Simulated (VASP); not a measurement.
Here is a VASP 6.6.1 calculation.

File POSCAR:

```
ZnSe
1.0
    0.0000000000      2.8505744204      2.8505744204
    2.8505744204      0.0000000000      2.8505744204
    2.8505744204      2.8505744204      0.0000000000
Zn Se
1 1
Direct
    0.0000000000      0.0000000000      0.0000000000
    0.2500000000      0.2500000000      0.2500000000
```

Contents of INCAR.step1:

```
SYSTEM = ZnSe
PREC = Accurate
ENCUT = 520
EDIFF = 1E-5
ISMEAR = -1
SIGMA = 0.02
LREAL = .False.
LASPH = .True.
NELM = 80
ALGO = Normal
ISIF = 2
LWAVE = .True.
LCHARG = .False.
GGA = PE
NBANDS = 16
```

Contents of INCAR.step2:

```
SYSTEM = ZnSe
PREC = Accurate
ENCUT = 520
EDIFF = 1E-7
ISMEAR = -1
SIGMA = 0.02
LREAL = .False.
LASPH = .True.
NELM = 80
ALGO = Normal
ISIF = 2
LWAVE = .False.
LCHARG = .False.
GGA = PE
LHFCALC = .True.
HFSCREEN = 0.2079
PRECFOCK = Normal
ISTART = 1
NBANDS = 16
```

KPOINTS

```
Automatic mesh
0
Gamma
  6 6 6
  0 0 0
```

Potentials or basis: VASP PAW PBE potentials, release 64 (Zn, Se).

Command:

```bash
$ cat potpaw_PBE.64/Zn/POTCAR potpaw_PBE.64/Se/POTCAR > POTCAR
$ cp INCAR.step1 INCAR
$ mpirun -np 1 vasp_std > vasp.out
$ cp INCAR.step2 INCAR
$ mpirun -np 1 vasp_std > vasp.out
```

Task: Predict the band gap on the k mesh.

Result: 2.32 eV.

Task: Estimate the pressure.

Result: 0.0 GPa.

Caveat: the PAW data sets were made with another functional, which shifts forces and pressure a little.

**The experiment to reproduce.**

“Alloy Disordering Effects on the Thermal Conductivity and Energy Gap Temperature Dependence of Cd1−xZnxSe Ternary Crystals Grown by the Bridgman Method”, 2023, pmc:10253836 reports, for a bulk crystal of ZnSe at 300 K: band gap 2.695 ± 0.003 eV (an exciton energy, a little under the gap).

Against the measured gap of ZnSe, 2.695 eV (an exciton energy, a little under the gap; 300 K; “Alloy Disordering Effects on the Thermal Conductivity and Energy Gap Temperature Dependence of Cd1−xZnxSe Ternary Crystals Grown by the Bridgman Method”, 2023, pmc:10253836), the calculated 2.32 eV is off by -0.37 eV. Spin-orbit coupling on Se is left out. The value is that of HSE06, without temperature or zero-point motion.

Cost: the HSE06 single point behind this (2 atoms in its input) needed 43 min of wall time on one MPI rank of Intel Xeon Platinum 8488C (Sapphire Rapids). The host was shared with other jobs.
